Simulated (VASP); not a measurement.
# ZrO2: structure and properties in VASP, part 4 of 5

What structure does ZrO2 take at this level, and what are its properties? The start is a cell from a database of measured crystal structures.

VASP 6.6.1; rev-vdW-DF2; plane waves and PAW (Zr_sv, O).

So far, gap on the k-mesh (eV): step 2 (relaxing cell and atoms (rev-vdW-DF2)) 3.42; step 3 (second relaxation) 3.42; step 4 (density, ELF and potential (rev-vdW-DF2)) 3.42; step 6 (total and projected DOS (rev-vdW-DF2)) 3.33; step 7 (volume scan with rev-vdW-DF2) 3.59.

**8. Volume scan with rev-vdW-DF2 (run 2)**

INCAR reads:

```
SYSTEM = ZrO2
PREC = Accurate
ENCUT = 520
EDIFF = 1E-06
NELM = 100
ISMEAR = 0
SIGMA = 0.05
LREAL = .FALSE.
ALGO = Normal
GGA = MK
AGGAC = 0
LUSE_VDW = .TRUE.
PARAM1 = 0.1234
PARAM2 = 0.711357
ZAB_VDW = -1.8867
LASPH = .TRUE.
NBANDS = 18
LORBIT = 11
LWAVE = .FALSE.
LCHARG = .FALSE.
KPAR = 2
ISIF = 2
```

POSCAR reads:

```
ZrO2
1.0
    0.0000000000      2.5140043529      2.5140043529
    2.5140043529      0.0000000000      2.5140043529
    2.5140043529      2.5140043529      0.0000000000
Zr O
1 2
Direct
    0.0000000000      0.0000000000      0.0000000000
    0.2500000000      0.2500000000      0.2500000000
    0.7500000000      0.7500000000      0.7500000000
```

KPOINTS reads:

```
Automatic mesh
0
Gamma
7 7 7
0 0 0
```

PAW data sets: Zr_sv and O (PBE family, release 64).

Started as:

```
> mpirun -np 2 vasp_std
```

What it wrote:

```text
[... set-up lines as in an earlier step ...]
 entering main loop
       N       E                     dE             d eps       ncg     rms          rms(c)
DAV:   1     0.195991002648E+03    0.19599E+03   -0.14708E+04   720   0.138E+03
DAV:   2    -0.208967899091E+02   -0.21689E+03   -0.21108E+03   886   0.360E+02
DAV:   3    -0.299127309556E+02   -0.90159E+01   -0.89782E+01   936   0.726E+01
DAV:   4    -0.302462100141E+02   -0.33348E+00   -0.33330E+00  1002   0.107E+01
DAV:   5    -0.302515588068E+02   -0.53488E-02   -0.53480E-02   872   0.143E+00    0.261E+01
DAV:   6    -0.239604573494E+02    0.62911E+01   -0.25407E+01   750   0.421E+01    0.942E+00
DAV:   7    -0.239316097841E+02    0.28848E-01   -0.13090E+00   954   0.819E+00    0.733E+00
DAV:   8    -0.238986233734E+02    0.32986E-01   -0.21476E-01   734   0.448E+00    0.892E-01
DAV:   9    -0.238943059169E+02    0.43175E-02   -0.30144E-02   872   0.121E+00    0.407E-01
DAV:  10    -0.238949687413E+02   -0.66282E-03   -0.51083E-03   768   0.729E-01    0.246E-01
DAV:  11    -0.238948707558E+02    0.97986E-04   -0.12904E-03   726   0.346E-01    0.123E-01
DAV:  12    -0.238948312273E+02    0.39529E-04   -0.13331E-04   748   0.105E-01    0.970E-03
DAV:  13    -0.238948314426E+02   -0.21536E-06   -0.75822E-06   842   0.241E-02
   1 F= -.23894831E+02 E0= -.23894831E+02  d E =-.387521E-12
```

The job ended after 51 s (2 MPI ranks of Intel Xeon Platinum 8488C (Sapphire Rapids), shared host; peak memory 0.62 GiB).

Parts of OUTCAR (step 8):

```text
   ENCUT  =  520.0 eV  38.22 Ry    6.18 a.u.   6.61  6.61  6.61*2*pi/ulx,y,z

   NELECT =      24.0000    total number of electrons

 E-fermi :   7.6479

 k-point     1 :       0.0000    0.0000    0.0000
  band No.  band energies     occupation
    ...
      8       2.0766      2.00000
      9       2.0766      2.00000
     10       6.9564      2.00000
     11       6.9564      2.00000
     12       6.9564      2.00000
     13      10.9510      0.00000
     14      10.9510      0.00000
     15      14.2846      0.00000
     16      17.3322      0.00000
     17      17.3322      0.00000
    ...

Total vdW correction in eV:      3.5588779

  Total        2.1518758      2.1518758      2.1518758      0.0000000      0.0000000     -0.0000000
  in kB      108.4924966    108.4924966    108.4924966      0.0000000      0.0000000     -0.0000000
  external PRESSURE =     108.4924966 kB  Pullay stress =       0.0000000 kB

 POSITION                                       TOTAL-FORCE (eV/Angst)
 -----------------------------------------------------------------------------------
      0.00000      0.00000      0.00000         0.000000      0.000000      0.000000
      1.25700      1.25700      1.25700        -0.000000      0.000000      0.000000
      3.77101      3.77101      3.77101        -0.000000     -0.000000     -0.000000
 -----------------------------------------------------------------------------------
    total drift:                                0.000000      0.000000      0.000000

  FREE ENERGIE OF THE ION-ELECTRON SYSTEM (eV)
  ---------------------------------------------------
  free  energy   TOTEN  =       -23.8948314426 eV

  energy  without entropy=      -23.8948314426  energy(sigma->0) =      -23.89483144

Total vdW correction in eV:      3.5588450

[... 4 parts as in an earlier step ...]

[... 12 further parts left out ...]
```

Numbers from this step:

```
free energy (TOTEN)            : -23.89 eV
Fermi energy                   : 7.648 eV
pressure                       : 10.85 GPa
gap on the k-mesh              : 3.536 eV
least direct gap on the k-mesh : 3.995 eV
```

The pressure falls from 17.23 to 10.85 GPa.

The run ends at a pressure of 10.85 GPa.

**9. Volume scan with rev-vdW-DF2 (run 3)**

INCAR is that of step 8.

POSCAR reads:

```
ZrO2
1.0
    0.0000000000      2.5313428619      2.5313428619
    2.5313428619      0.0000000000      2.5313428619
    2.5313428619      2.5313428619      0.0000000000
Zr O
1 2
Direct
    0.0000000000      0.0000000000      0.0000000000
    0.2500000000      0.2500000000      0.2500000000
    0.7500000000      0.7500000000      0.7500000000
```

KPOINTS is that of step 8.

Started as:

```
> mpirun -np 2 vasp_std
```

What it wrote:

```text
[... set-up lines as in an earlier step ...]
 entering main loop
       N       E                     dE             d eps       ncg     rms          rms(c)
DAV:   1     0.184585987356E+03    0.18459E+03   -0.14385E+04   720   0.136E+03
DAV:   2    -0.217526348733E+02   -0.20634E+03   -0.20226E+03   900   0.358E+02
DAV:   3    -0.301754311214E+02   -0.84228E+01   -0.83955E+01  1038   0.681E+01
DAV:   4    -0.303258816108E+02   -0.15045E+00   -0.15034E+00   948   0.764E+00
[...]
DAV:  11    -0.239287867825E+02    0.86632E-04   -0.12995E-03   724   0.347E-01    0.127E-01
DAV:  12    -0.239287414486E+02    0.45334E-04   -0.15573E-04   762   0.114E-01    0.687E-03
DAV:  13    -0.239287420153E+02   -0.56672E-06   -0.47913E-06   866   0.196E-02
   1 F= -.23928742E+02 E0= -.23928742E+02  d E =-.401249E-19
```

Elapsed: 53 s, on 2 MPI ranks; peak memory 0.63 GiB.

From OUTCAR (step 9):

```text
  Total        1.0348011      1.0348011      1.0348011     -0.0000000     -0.0000000      0.0000000
  in kB       51.1074884     51.1074884     51.1074884     -0.0000000     -0.0000000      0.0000000
  external PRESSURE =      51.1074884 kB  Pullay stress =       0.0000000 kB

 POSITION                                       TOTAL-FORCE (eV/Angst)
 -----------------------------------------------------------------------------------
      0.00000      0.00000      0.00000         0.000000     -0.000000      0.000000
      1.26567      1.26567      1.26567         0.000000      0.000000     -0.000000
      3.79701      3.79701      3.79701        -0.000000     -0.000000     -0.000000
 -----------------------------------------------------------------------------------
    total drift:                                0.000000      0.000000      0.000000

  FREE ENERGIE OF THE ION-ELECTRON SYSTEM (eV)
  ---------------------------------------------------
  free  energy   TOTEN  =       -23.9287420153 eV

  energy  without entropy=      -23.9287420153  energy(sigma->0) =      -23.92874202

[... 1 part as in an earlier step ...]

[... 2 further parts left out ...]
[key lines of the parts left out:]
E-fermi :   7.4862
```

The pressure falls from 10.85 to 5.11 GPa.

The run ends at a pressure of 5.11 GPa.

**10. Volume scan with rev-vdW-DF2 (run 4)**

INCAR is that of step 9.

POSCAR reads:

```
ZrO2
1.0
    0.0000000000      2.5484470487      2.5484470487
    2.5484470487      0.0000000000      2.5484470487
    2.5484470487      2.5484470487      0.0000000000
Zr O
1 2
Direct
    0.0000000000      0.0000000000      0.0000000000
    0.2500000000      0.2500000000      0.2500000000
    0.7500000000      0.7500000000      0.7500000000
```

KPOINTS is that of step 9.

Started as:

```
> mpirun -np 2 vasp_std
```

What it wrote:

```text
[... set-up lines as in an earlier step ...]
 entering main loop
       N       E                     dE             d eps       ncg     rms          rms(c)
[... 13 cycles as in an earlier step ...]
   1 F= -.23939992E+02 E0= -.23939992E+02  d E =-.521212E-25
```

The job ended after 54 s (2 MPI ranks; peak memory 0.63 GiB; 1.8 min of CPU time).

Parts of OUTCAR (step 10):

```text
[... 6 parts as in an earlier step ...]

[... 1 further part left out ...]
[key lines of the parts left out:]
E-fermi :   7.3093
```

The pressure falls from 5.11 to -0.06 GPa, so it vanishes between these two volumes.

**11. Volume scan with rev-vdW-DF2 (run 5)**

INCAR is that of step 10.

POSCAR reads:

```
ZrO2
1.0
    0.0000000000      2.5653246733      2.5653246733
    2.5653246733      0.0000000000      2.5653246733
    2.5653246733      2.5653246733      0.0000000000
Zr O
1 2
Direct
    0.0000000000      0.0000000000      0.0000000000
    0.2500000000      0.2500000000      0.2500000000
    0.7500000000      0.7500000000      0.7500000000
```

KPOINTS is that of step 10.

Started as:

```
> mpirun -np 2 vasp_std
```

What it wrote:

```text
[... set-up lines as in an earlier step ...]
 entering main loop
       N       E                     dE             d eps       ncg     rms          rms(c)
DAV:   1     0.192622060566E+03    0.19262E+03   -0.14379E+04   720   0.137E+03
DAV:   2    -0.210536945359E+02   -0.21368E+03   -0.20723E+03   914   0.352E+02
DAV:   3    -0.301314643391E+02   -0.90778E+01   -0.90438E+01   966   0.723E+01
DAV:   4    -0.304206611426E+02   -0.28920E+00   -0.28901E+00  1024   0.961E+00
[...]
DAV:  11    -0.239311344028E+02    0.41633E-04   -0.13192E-03   724   0.343E-01    0.143E-01
DAV:  12    -0.239310675885E+02    0.66814E-04   -0.23130E-04   760   0.136E-01    0.505E-03
DAV:  13    -0.239310679853E+02   -0.39680E-06   -0.36597E-06   856   0.180E-02
   1 F= -.23931068E+02 E0= -.23931068E+02  d E =-.304690E-13
```

The job ended after 51 s (2 MPI ranks; peak memory 0.63 GiB; 100 s of CPU time).

From OUTCAR (step 11):

```text
  Total       -0.9939391     -0.9939391     -0.9939391      0.0000000      0.0000000     -0.0000000
  in kB      -47.1642967    -47.1642967    -47.1642967      0.0000000      0.0000000     -0.0000000
  external PRESSURE =     -47.1642967 kB  Pullay stress =       0.0000000 kB

 POSITION                                       TOTAL-FORCE (eV/Angst)
 -----------------------------------------------------------------------------------
      0.00000      0.00000      0.00000        -0.000000     -0.000000     -0.000000
      1.28266      1.28266      1.28266        -0.000000     -0.000000     -0.000000
      3.84799      3.84799      3.84799         0.000000      0.000000      0.000000
 -----------------------------------------------------------------------------------
    total drift:                                0.000000      0.000000      0.000000

  FREE ENERGIE OF THE ION-ELECTRON SYSTEM (eV)
  ---------------------------------------------------
  free  energy   TOTEN  =       -23.9310679853 eV

  energy  without entropy=      -23.9310679853  energy(sigma->0) =      -23.93106799

[... 1 part as in an earlier step ...]

[... 2 further parts left out ...]
[key lines of the parts left out:]
E-fermi :   6.9773
```

The pressure falls from -0.06 to -4.72 GPa.

The run ends at a pressure of -4.72 GPa.

**12. Volume scan with rev-vdW-DF2 (run 6)**

INCAR is that of step 11.

POSCAR reads:

```
ZrO2
1.0
    0.0000000000      2.5819830925      2.5819830925
    2.5819830925      0.0000000000      2.5819830925
    2.5819830925      2.5819830925      0.0000000000
Zr O
1 2
Direct
    0.0000000000      0.0000000000      0.0000000000
    0.2500000000      0.2500000000      0.2500000000
    0.7500000000      0.7500000000      0.7500000000
```

KPOINTS is that of step 11.

Started as:

```
> mpirun -np 2 vasp_std
```

What it wrote:

```text
[... set-up lines as in an earlier step ...]
 entering main loop
       N       E                     dE             d eps       ncg     rms          rms(c)
DAV:   1     0.188446834500E+03    0.18845E+03   -0.14328E+04   720   0.136E+03
DAV:   2    -0.210425091093E+02   -0.20949E+03   -0.20449E+03   894   0.354E+02
DAV:   3    -0.302384175910E+02   -0.91959E+01   -0.91514E+01  1036   0.719E+01
DAV:   4    -0.304435968585E+02   -0.20518E+00   -0.20504E+00   956   0.855E+00
[...]
DAV:  11    -0.239037684590E+02    0.29117E-04   -0.12562E-03   726   0.332E-01    0.140E-01
DAV:  12    -0.239037017772E+02    0.66682E-04   -0.25429E-04   756   0.141E-01    0.930E-03
DAV:  13    -0.239037013933E+02    0.38387E-06   -0.44031E-06   820   0.197E-02
   1 F= -.23903701E+02 E0= -.23903701E+02  d E =-.641394E-19
```

Wall time 41 s (2 MPI ranks); peak memory 0.63 GiB.

Parts of OUTCAR (step 12):

```text
  Total       -1.9151810     -1.9151810     -1.9151810     -0.0000000      0.0000000      0.0000000
  in kB      -89.1312959    -89.1312959    -89.1312959     -0.0000000      0.0000000      0.0000000
  external PRESSURE =     -89.1312959 kB  Pullay stress =       0.0000000 kB

 POSITION                                       TOTAL-FORCE (eV/Angst)
 -----------------------------------------------------------------------------------
      0.00000      0.00000      0.00000        -0.000000     -0.000000     -0.000000
      1.29099      1.29099      1.29099        -0.000000     -0.000000     -0.000000
      3.87297      3.87297      3.87297         0.000000      0.000000      0.000000
 -----------------------------------------------------------------------------------
    total drift:                                0.000000      0.000000      0.000000

  FREE ENERGIE OF THE ION-ELECTRON SYSTEM (eV)
  ---------------------------------------------------
  free  energy   TOTEN  =       -23.9037013933 eV

  energy  without entropy=      -23.9037013933  energy(sigma->0) =      -23.90370139

[... 1 part as in an earlier step ...]

[... 2 further parts left out ...]
[key lines of the parts left out:]
E-fermi :   6.8244
```

The pressure falls from -4.72 to -8.91 GPa.

The run ends at a pressure of -8.91 GPa.

**13. Volume scan with rev-vdW-DF2 (run 7)**

A prediction first. A parabola through the 6 pressures of evenly scaled cells so far, P = -0.07 -246.1 t +539 t² GPa with t = ln(V/V₁) and V₁ the volume at scale 1, gives -12.59 GPa at t = +0.0583.

INCAR is that of step 12.

POSCAR reads:

```
ZrO2
1.0
    0.0000000000      2.5984292881      2.5984292881
    2.5984292881      0.0000000000      2.5984292881
    2.5984292881      2.5984292881      0.0000000000
Zr O
1 2
Direct
    0.0000000000      0.0000000000      0.0000000000
    0.2500000000      0.2500000000      0.2500000000
    0.7500000000      0.7500000000      0.7500000000
```

KPOINTS is that of step 12.

Started as:

```
> mpirun -np 2 vasp_std
```

What it wrote:

```text
[... set-up lines as in an earlier step ...]
 entering main loop
       N       E                     dE             d eps       ncg     rms          rms(c)
DAV:   1     0.184626666061E+03    0.18463E+03   -0.14173E+04   720   0.136E+03
DAV:   2    -0.218057559124E+02   -0.20643E+03   -0.19900E+03   892   0.350E+02
DAV:   3    -0.301773615894E+02   -0.83716E+01   -0.83435E+01   992   0.681E+01
DAV:   4    -0.304501058587E+02   -0.27274E+00   -0.27260E+00   982   0.986E+00
[...]
DAV:  12    -0.238598602056E+02    0.66288E-04   -0.27382E-04   748   0.145E-01    0.146E-02
DAV:  13    -0.238598586675E+02    0.15381E-05   -0.68451E-06   806   0.236E-02    0.191E-03
DAV:  14    -0.238598588109E+02   -0.14343E-06   -0.57668E-07   528   0.581E-03
   1 F= -.23859859E+02 E0= -.23859859E+02  d E =-.480706E-30
```

Run time: 49 s. Hardware: 2 MPI ranks; peak memory 0.63 GiB; 96 s of CPU time.

Parts of OUTCAR (step 13):

```text
  Total       -2.7862843     -2.7862843     -2.7862843     -0.0000000     -0.0000000     -0.0000000
  in kB     -127.2252498   -127.2252498   -127.2252498     -0.0000000     -0.0000000     -0.0000000
  external PRESSURE =    -127.2252498 kB  Pullay stress =       0.0000000 kB

 POSITION                                       TOTAL-FORCE (eV/Angst)
 -----------------------------------------------------------------------------------
      0.00000      0.00000      0.00000        -0.000000      0.000000     -0.000000
      1.29921      1.29921      1.29921         0.000000      0.000000      0.000000
      3.89764      3.89764      3.89764        -0.000000     -0.000000     -0.000000
 -----------------------------------------------------------------------------------
    total drift:                                0.000000      0.000000      0.000000

  FREE ENERGIE OF THE ION-ELECTRON SYSTEM (eV)
  ---------------------------------------------------
  free  energy   TOTEN  =       -23.8598588109 eV

  energy  without entropy=      -23.8598588109  energy(sigma->0) =      -23.85985881

[... 1 part as in an earlier step ...]

[... 2 further parts left out ...]
[key lines of the parts left out:]
E-fermi :   6.7110
```

The pressure falls from -8.91 to -12.72 GPa. The parabola predicted -12.59 GPa, +0.14 GPa off.

**14. Side by side**

Times are for 2 MPI ranks of Intel Xeon Platinum 8488C (Sapphire Rapids), shared host. Results by setting:

```
no.  volume scale  energy above the lowest point (meV/atom)  pressure (GPa)  gap on the k-mesh (eV)  time  memory (GiB)
  1          0.94                                     34.72           17.23                   3.595  46 s          0.62
  2          0.96                                     15.05           10.85                   3.536  51 s          0.62
  3          0.98                                      3.75           5.111                   3.477  53 s          0.63
  4             1                                         0        -0.06474                   3.419  54 s          0.63
  5          1.02                                      2.97          -4.716                   3.361  51 s          0.63
  6          1.04                                      12.1          -8.913                   3.304  41 s          0.63
  7          1.06                                     26.71          -12.72                   3.247  49 s          0.63
```

**15. Fit for rev-vdW-DF2**

This step: Birch-Murnaghan fit, rev-vdW-DF2; plane waves and PAW (VASP 6.6.1).

This step runs nothing: it gathers the runs above.

Numbers from this step:

| Item | Value |
| --- | --- |
| pressure derivative of the bulk modulus | 4.228 |
| r.m.s. error of the fit | 8.45e-6 eV/atom |
| minimum inside the sampled range | yes |
| bulk modulus | 245.0 GPa |
| equilibrium volume of the fit | 11.04 Å³/atom |

Table of energy above the fitted minimum by volume:

```
volume (Å³/atom)  energy above the fitted minimum (eV/atom)
          10.372                                     0.0347
          10.593                                     0.0151
          10.813                                    0.00377
          11.034                                     2.3e-5
          11.255                                    0.00300
          11.475                                     0.0121
          11.696                                     0.0267
```

The fitted volume lies +0.08 % from the relaxed one.

(Part 4 of 5 ends here.)

[Lines on the potential files, build, host, timing and source positions are cut from VASP's logs without a mark.]

[Logs are printed without paths, hosts, clocks, repeated set-up lines and the standing remarks that a program may print on its own settings, such as how far it seeks lower states.]

[Hosts, paths, dates, database ids (printed as entryN), source tags and the programs' standing remarks are cut or masked in the printed files.]

[A measured line is paired with the nearest computed mode of its activity, which favours agreement.]

[In band tables of VASP the shares of atoms and orbitals are scaled to a sum of 1 inside the atoms' spheres.]
